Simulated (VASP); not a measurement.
Here is a VASP 6.6.1 calculation.

File INCAR:

```
PREC = Accurate ; ENCUT = 500
EDIFF = 1E-6 ; ISMEAR = 0
SIGMA = 0.05 ; LREAL = False
LASPH = True ; NELM = 200
ALGO = Normal ; ISIF = 2
LWAVE = False ; LCHARG = True
GGA = PS ; LELF = True
LVHAR = True ; NBANDS = 120
GGA_COMPAT = False ; LMAXMIX = 6
```

KPOINTS

```
Automatic mesh
0
Gamma
  4 4 4
```

The input POSCAR:

```
LaZn2
1.0
    0.0000000000      7.5417047051      0.0000000000
    0.0000000000      0.0000000000     -7.2525769387
   -6.9313586117     -3.7708523526      3.6262884694
La Zn
6 12
Direct
    0.5833333333      0.8863094736      0.6666666667
    0.9166666667      0.2196428069      0.3333333333
    0.2500000000      0.5529761402      0.0000000000
    0.4166666667      0.1136905264      0.3333333333
    0.7500000000      0.4470238598      0.0000000000
    0.0833333333      0.7803571931      0.6666666667
    0.9022274435      0.1707696880      0.6666666667
    0.2355607768      0.5041030213      0.3333333333
    0.5688941102      0.8374363546      0.0000000000
    0.0977725565      0.8292303120      0.3333333333
    0.4311058898      0.1625636454      0.0000000000
    0.7644392232      0.4958969787      0.6666666667
    0.5977725565      0.5041030213      0.3333333333
    0.9311058898      0.8374363546      0.0000000000
    0.2644392232      0.1707696880      0.6666666667
    0.4022274435      0.4958969787      0.6666666667
    0.7355607768      0.8292303120      0.3333333333
    0.0688941102      0.1625636454      0.0000000000
```

Potentials or basis: VASP PAW PBE potentials, release 64 (La, Zn).

Run with:

```console
$ cat potpaw_PBE.64/La/POTCAR potpaw_PBE.64/Zn/POTCAR > POTCAR
$ mpirun -np 1 vasp_std > vasp.out
```

**Question.** Estimate the largest force.

**Answer.** 0.017 eV/Å.

**Question.** Estimate the pressure.

**Answer.** 0.2 GPa.

**Question.** Estimate the band gap on the k mesh.

**Answer.** Zero (bands 105 and 106 overlap by 0.61 eV).

Stress tensor (GPa, compression positive):
```
-0.07  0.00  0.00
 0.00  0.54  0.00
 0.00  0.00  0.16
```

Caveat: the PAW data sets were made with another functional, which shifts forces and pressure a little; spin-orbit coupling is left out, which moves the levels of the heavy elements.

Time and hardware: the PBEsol single point behind this (18 atoms in its input) took 25 min of wall time on one MPI rank of Intel Xeon 6975P-C (Granite Rapids). The host was shared with other jobs.
